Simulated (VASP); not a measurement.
# YAl2Ge2 (P-3m1) in VASP: single point with r2SCAN

Aim: the single point of YAl2Ge2 with r2SCAN.

All numbers are computed with VASP 6.6.1; they aren't measurements. Logs are shortened: lines on timing, memory, paths and dates and some standing lists are left out, and cuts for length are marked.

## (1) The cell of the first run

It takes space group P-3m1 (No. 164, trigonal). The conventional cell has a = 4.238 Å, b = 4.238 Å, c = 6.659 Å, α = 90.00°, β = 90.00°, γ = 120.00°. Within 3.9 Å of Y (site symmetry -3m) lie 6 Ge at 3.00 Å and 6 Al at 3.41 Å. Al (site symmetry 3m) has 4 Ge at 2.53 to 2.55 Å and 3 Al at 3.10 Å and 3 Y at 3.41 Å within 3.5 Å. Ge (site symmetry 3m) has 4 Al at 2.53 to 2.55 Å and 3 Y at 3.00 Å within 3.3 Å.

## (2) Single point, r2SCAN

File POSCAR:

```
YAl2Ge2
1.0
    4.2377049270      0.0000000000      0.0000000000
   -2.1188524635      3.6699601205      0.0000000000
    0.0000000000      0.0000000000      6.6590247279
Y Al Ge
1 2 2
Direct
    0.0000000000      0.0000000000      0.0000000000
    0.6666666667      0.3333333333      0.3570787510
    0.3333333333      0.6666666667      0.6429212490
    0.6666666667      0.3333333333      0.7398744065
    0.3333333333      0.6666666667      0.2601255935
```

File INCAR.step1:

```
  ALGO = Normal
  EDIFF = 1E-4
  ENCUT = 520
  GGA = PE
  ISMEAR = 0
  LASPH = T
  LCHARG = F
  LREAL = F
  LWAVE = T
  NBANDS = 30
  NELM = 100
  PREC = Accurate
  SIGMA = 0.1
```

File INCAR.step2:

```
  ALGO = Normal
  EDIFF = 1E-6
  ENCUT = 520
  ISIF = 2
  ISMEAR = 0
  ISTART = 1
  LASPH = T
  LCHARG = F
  LMIXTAU = T
  LREAL = F
  LWAVE = F
  METAGGA = R2SCAN
  NBANDS = 30
  NELM = 100
  PREC = Accurate
  SIGMA = 0.1
```

File KPOINTS:

```
k-points
0
Gamma
  12 12 6
```

Potentials or basis: VASP PAW PBE potentials, release 64 (Y_sv, Al, Ge_d).

Started as:

```
cat potpaw_PBE.64/Y_sv/POTCAR potpaw_PBE.64/Al/POTCAR potpaw_PBE.64/Ge_d/POTCAR > POTCAR
cp INCAR.step1 INCAR
mpirun -np 1 vasp_std > vasp.out
cp INCAR.step2 INCAR
mpirun -np 1 vasp_std > vasp.out
```

OUTCAR:

```text
EDIFF = 1E-6
   ENCUT = 520
   ISIF = 2
   ISMEAR = 0
   ISTART = 1
   LASPH = T
   LREAL = F
   METAGGA = R2SCAN
   NELM = 100
   PREC = Accurate

 ion  position               nearest neighbor table
   1  0.000  0.000  0.000-   4 3.00   5 3.00   5 3.00   4 3.00   4 3.00   5 3.00   2 3.41   3 3.41
                             3 3.41   2 3.41   3 3.41   2 3.41
   2  0.667  0.333  0.357-   5 2.53   5 2.53   5 2.53   4 2.55   3 3.10   3 3.10   3 3.10   1 3.41
                             1 3.41   1 3.41
   3  0.333  0.667  0.643-   4 2.53   4 2.53   4 2.53   5 2.55   2 3.10   2 3.10   2 3.10   1 3.41
                             1 3.41   1 3.41
   4  0.667  0.333  0.740-   3 2.53   3 2.53   3 2.53   2 2.55   1 3.00   1 3.00   1 3.00
   5  0.333  0.667  0.260-   2 2.53   2 2.53   2 2.53   3 2.55   1 3.00   1 3.00   1 3.00

  LATTYP: Found a hexagonal cell.
 ALAT       =     4.2377049270
 C/A-ratio  =     1.5713752710

  Lattice vectors:

 A1 = (   4.2377049270,   0.0000000000,   0.0000000000)
 A2 = (  -2.1188524635,   3.6699601205,   0.0000000000)
 A3 = (   0.0000000000,   0.0000000000,   6.6590247279)

Analysis of symmetry for initial positions (statically):
=====================================================================
 Subroutine PRICEL returns:
 Original cell was already a primitive cell.

 Routine SETGRP: Setting up the symmetry group for a
 hexagonal supercell.

 Subroutine GETGRP returns: Found 12 space group operations
 (whereof 12 operations were pure point group operations)
 out of a pool of 24 trial point group operations.

The static configuration has the point symmetry D_3d.

Analysis of symmetry for dynamics (positions and initial velocities):
=====================================================================
 Subroutine PRICEL returns:
 Original cell was already a primitive cell.

 Routine SETGRP: Setting up the symmetry group for a
 hexagonal supercell.

 Subroutine GETGRP returns: Found 12 space group operations
 (whereof 12 operations were pure point group operations)
 out of a pool of 24 trial point group operations.

The dynamic configuration has the point symmetry D_3d.

 Subroutine INISYM returns: Found 12 space group operations
 (whereof 12 operations are pure point group operations),
 and found     1 'primitive' translations

----------------------------------------------------------------------------------------

                                     Primitive cell

  volume of cell :     103.5625

  direct lattice vectors                    reciprocal lattice vectors
     4.237704927  0.000000000  0.000000000     0.235976789  0.136241262  0.000000000
    -2.118852464  3.669960120  0.000000000     0.000000000  0.272482525  0.000000000
     0.000000000  0.000000000  6.659024728     0.000000000  0.000000000  0.150172141

  length of vectors
     4.237704927  4.237704927  6.659024728     0.272482525  0.272482525  0.150172141

  position of ions in fractional coordinates (direct lattice)
     0.000000000  0.000000000  0.000000000
     0.666666667  0.333333333  0.357078751
     0.333333333  0.666666667  0.642921249
     0.666666667  0.333333333  0.739874407
     0.333333333  0.666666667  0.260125593

  ion indices of the primitive-cell ions
   primitive index   ion index
                 1           1
                 2           2
                 3           3
                 4           4
                 5           5

----------------------------------------------------------------------------------------

 KPOINTS: k-points

Automatic generation of k-mesh.
 Grid dimensions read from file:
 generate k-points for:   12   12    6

 Generating k-lattice:

  Cartesian coordinates                     Fractional coordinates (reciprocal lattice)
     0.019664732  0.011353439  0.000000000     0.083333333  0.000000000  0.000000000
     0.000000000  0.022706877  0.000000000     0.000000000  0.083333333  0.000000000
     0.000000000  0.000000000  0.025028690     0.000000000  0.000000000  0.166666667

  Length of vectors
     0.022706877  0.022706877  0.025028690

  Shift w.r.t. Gamma in fractional coordinates (k-lattice)
     0.000000000  0.000000000  0.000000000

 Subroutine IBZKPT returns following result:
 ===========================================

 Found    100 irreducible k-points:

 Following reciprocal coordinates:
            Coordinates               Weight
  0.000000  0.000000  0.000000      1.000000
  0.083333 -0.000000  0.000000      6.000000
  0.166667 -0.000000  0.000000      6.000000
  0.250000 -0.000000  0.000000      6.000000
  0.333333  0.000000  0.000000      6.000000
  0.416667 -0.000000  0.000000      6.000000
[... 16 lines left out ...]
  0.166667 -0.000000  0.166667      6.000000
  0.000000  0.166667  0.166667      6.000000
 [... further k-points ...]
   k-points           NKPTS =    100   k-points in BZ     NKDIM =    100   number of bands    NBANDS=     30
   number of dos      NEDOS =    301   number of ions     NIONS =      5
   total plane-waves  NPLWV =  51200
   dimension x,y,z NGX =    32 NGY =   32 NGZ =   50
   dimension x,y,z NGXF=    64 NGYF=   64 NGZF=  100
   ions per type =               1   2   2
   NGX,Y,Z   is equivalent  to a cutoff of  12.55, 12.55, 12.48 a.u.
   NGXF,Y,Z  is equivalent  to a cutoff of  25.11, 25.11, 24.97 a.u.
 SYSTEM =  unknown system
   PREC   = accura    normal or accurate (medium, high low for compatibility)
   ISTART =      1    job   : 0-new  1-cont  2-samecut
   ICHARG =      0    charge: 1-file 2-atom 10-const
   ISPIN  =      1    spin polarized calculation?
   LNONCOLLINEAR =      F non collinear calculations
   LSORBIT =      F    spin-orbit coupling
   LASPH  =      T    aspherical Exc in radial PAW
   ENCUT  =  520.0 eV  38.22 Ry    6.18 a.u.   7.88  7.88 12.38*2*pi/ulx,y,z
   NELM   =    100;   NELMIN=  2; NELMDL=  0     # of ELM steps
   EDIFF  = 0.1E-05   stopping-criterion for ELM
   LREAL  =      F    real-space projection
   EDIFFG = 0.1E-04   stopping-criterion for IOM
   NSW    =      0    number of steps for IOM
   IBRION =     -1    ionic relax: 0-MD 1-quasi-New 2-CG
   NFREE  =      0    steps in history (QN), initial steepest desc. (CG)
   ISIF   =      2    stress and relaxation
   ISYM   =      2    0-nonsym 1-usesym 2-fastsym
   POTIM  = 0.5000    time-step for ionic-motion
   TEBEG  =    0.0;   TEEND  =   0.0 temperature during run
   PSTRESS=    0.0 pullay stress
   NELECT =      45.0000    total number of electrons
   NUPDOWN=      -1.0000    fix difference up-down
   EMIN   =  10.00;   EMAX   =-10.00  energy-range for DOS
   EFERMI =   0.00;   METHOD = LEGACY
   ISMEAR =     0;   SIGMA  =   0.10  broadening in eV -4-tet -1-fermi 0-gaus
   EFERMI_NEDOS =   21; number of points for ismear=-14 and -15
   IALGO  =     38    algorithm
   IMIX   =      4    mixing-type and parameters
     AMIX     =   0.40;   BMIX     =  1.00
     AMIX_MAG =   1.60;   BMIX_MAG =  1.00
  volume/ion in A,a.u.               =      20.71       139.77
  Fermi-wavevector in a.u.,A,eV,Ry     =   1.239971  2.343205 20.919331  1.537527
  Thomas-Fermi vector in A             =   2.374431
   LORBIT       =      0    0 simple, 1 ext, 2 COOP (PROOUT), +10 PAW based schemes
   METAGGA = R2SCAN    functional components
   LHFCALC =     F    Hartree Fock is set to
   AEXX    =    0.0000 exact exchange contribution
   IVDW    =     0    specifies the selected vdW correction
   LEPSILON=     F    determine dielectric tensor
   LRPA    =     F    only Hartree local field effects (RPA)
 non-spin polarized calculation
 Gauss-broadening in eV      SIGMA  =   0.10
  energy-cutoff  :      520.00
  volume of cell :      103.56
 maximum number of plane-waves:      2820
   NGX = 15   NGY = 15   NGZ = 25

 number of electron      44.9999984 magnetization

 Free energy of the ion-electron system (eV)
  ---------------------------------------------------
  ext. energy  EPLUGINS =         0.00000000
  ---------------------------------------------------
  free energy    TOTEN  =       -63.96426458 eV

  energy without entropy =      -63.95674853  energy(sigma->0) =      -63.96050656

 E-fermi :   6.3782     XC(G=0): -10.9135

 val. band max:        6.3728080950   @ k =   0.1667   0.0833   0.1667
 cond. band min:       6.3818909310   @ k =   0.0000   0.0833   0.3333
 fundamental gap:      0.0090828360
 Fermi energy:         6.3781954835

 k-point     1 :       0.0000    0.0000    0.0000
  band No.  band energies     occupation
      1     -38.6067      2.00000
      2     -18.9688      2.00000
      3     -18.9688      2.00000
      4     -18.9518      2.00000
      5     -18.9518      2.00000
      6     -18.9342      2.00000
[... 22 lines left out ...]
     29       8.2629      0.00000
     30       8.5482      0.00000

 k-point     2 :       0.0833   -0.0000    0.0000
  band No.  band energies     occupation
      1     -38.6063      2.00000
      2     -18.9685      2.00000
      3     -18.9680      2.00000
      4     -18.9529      2.00000
      5     -18.9514      2.00000
      6     -18.9337      2.00000
[... 22 lines left out ...]
     29       8.6996      0.00000
     30       8.9934      0.00000

 k-point     3 :       0.1667   -0.0000    0.0000
  band No.  band energies     occupation
      1     -38.6053      2.00000
      2     -18.9678      2.00000
      3     -18.9659      2.00000
      4     -18.9559      2.00000
      5     -18.9503      2.00000
      6     -18.9324      2.00000
[... 22 lines left out ...]
     29       9.2800      0.00000
     30       9.7647      0.00000

 k-point     4 :       0.2500   -0.0000    0.0000
  band No.  band energies     occupation
      1     -38.6039      2.00000
      2     -18.9669      2.00000
      3     -18.9638      2.00000
      4     -18.9584      2.00000
      5     -18.9487      2.00000
      6     -18.9309      2.00000
[... 22 lines left out ...]
     29      10.0505      0.00000
     30      10.6915      0.00000

 k-point     5 :       0.3333    0.0000    0.0000
  band No.  band energies     occupation
      1     -38.6026      2.00000
      2     -18.9662      2.00000
      3     -18.9658      2.00000
      4     -18.9561      2.00000
      5     -18.9471      2.00000
      6     -18.9295      2.00000
[... 22 lines left out ...]
     29      10.2644      0.00000
     30      11.0413      0.00000
[... 526 lines left out ...]
     29       8.7701      0.00000
     30       8.9373      0.00000

 k-point    22 :       0.0000    0.0833    0.1667
  band No.  band energies     occupation
      1     -38.6063      2.00000
      2     -18.9694      2.00000
      3     -18.9686      2.00000
      4     -18.9518      2.00000
      5     -18.9512      2.00000
      6     -18.9335      2.00000
[... 22 lines left out ...]
     29       8.7240      0.00000
     30       9.5427      0.00000

 k-point    23 :       0.1667   -0.0000    0.1667
  band No.  band energies     occupation
      1     -38.6053      2.00000
      2     -18.9695      2.00000
      3     -18.9651      2.00000
      4     -18.9565      2.00000
      5     -18.9489      2.00000
      6     -18.9324      2.00000
[... 22 lines left out ...]
     29       9.5110      0.00000
     30       9.7600      0.00000

 k-point    24 :       0.0000    0.1667    0.1667
  band No.  band energies     occupation
      1     -38.6053      2.00000
      2     -18.9672      2.00000
      3     -18.9670      2.00000
      4     -18.9549      2.00000
      5     -18.9508      2.00000
      6     -18.9322      2.00000
[... 22 lines left out ...]
     29       9.2648      0.00000
     30      10.4404      0.00000

 [... further k-points ...]

------------------------ aborting loop because EDIFF is reached ----------------------------------------

  FORCE on cell =-STRESS in cart. coord.  units (eV):
  Direction    XX          YY          ZZ          XY          YZ          ZX
  --------------------------------------------------------------------------------------
  -------------------------------------------------------------------------------------
  Total       -0.1429539     -0.1429539     -0.0880990     -0.0000000      0.0000000      0.0000000
  in kB       -2.2115867     -2.2115867     -1.3629462     -0.0000000      0.0000000      0.0000000
  external PRESSURE =      -1.9287065 kB  Pullay stress =       0.0000000 kB

 VOLUME and BASIS-vectors are now :
 -----------------------------------------------------------------------------
  energy-cutoff  :      520.00
  volume of cell :      103.56
      direct lattice vectors                 reciprocal lattice vectors
     4.237704927  0.000000000  0.000000000     0.235976789  0.136241262  0.000000000
    -2.118852464  3.669960120  0.000000000     0.000000000  0.272482525  0.000000000
     0.000000000  0.000000000  6.659024728     0.000000000  0.000000000  0.150172141

 POSITION                                       TOTAL-FORCE (eV/Angst)
 -----------------------------------------------------------------------------------
      0.00000      0.00000      0.00000        -0.000000      0.000000      0.000000
      2.11885      1.22332      2.37780         0.000000      0.000000     -0.009727
     -0.00000      2.44664      4.28123        -0.000000      0.000000      0.009727
      2.11885      1.22332      4.92684        -0.000000      0.000000     -0.005106
     -0.00000      2.44664      1.73218        -0.000000     -0.000000      0.005106
 -----------------------------------------------------------------------------------
    total drift:                               -0.000000      0.000000      0.000000

  FREE ENERGIE OF THE ION-ELECTRON SYSTEM (eV)
  ---------------------------------------------------
  free  energy   TOTEN  =       -63.9642645849 eV

  energy  without entropy=      -63.9567485348  energy(sigma->0) =      -63.96050656
```

It took 17 min on 1 thread of Intel Xeon Platinum 8488C (Sapphire Rapids), shared host; peak memory 0.47 GiB.

What came out:

| Item | Value |
| --- | --- |
| Free energy | -63.9643 eV |
| Pressure | -0.2 GPa |
| Largest force | 0.010 eV/Å |
| Band gap on the k mesh | zero (an odd number of electrons rules out a gap without spin polarisation) |

Forces in eV/Å, atoms in the order of the input:
```
Y    0.000  0.000  0.000
Al   0.000  0.000 -0.010
Al   0.000  0.000  0.010
Ge   0.000  0.000 -0.005
Ge   0.000  0.000  0.005
```

Levels at points of the mesh, in eV from the Fermi level:
```
           k point  band 20  band 21  band 22  band 23  band 24  band 25  band 26  band 27
(0.00, 0.00, 0.00)    -0.95    -0.69    -0.69     0.33     0.64     0.65     0.65     1.56
(0.50, 0.00, 0.00)    -3.59    -3.44    -2.67    -1.33     1.95     2.06     2.81     3.14
(0.00, 0.00, 0.50)    -2.14    -2.11    -2.11    -0.50     0.35     0.35     0.79     3.23
(0.50, 0.00, 0.50)    -3.39    -2.09    -1.64    -0.87    -0.04     1.42     1.93     1.94
```

Caveat: the PAW data sets were made with another functional, which shifts forces and pressure a little.
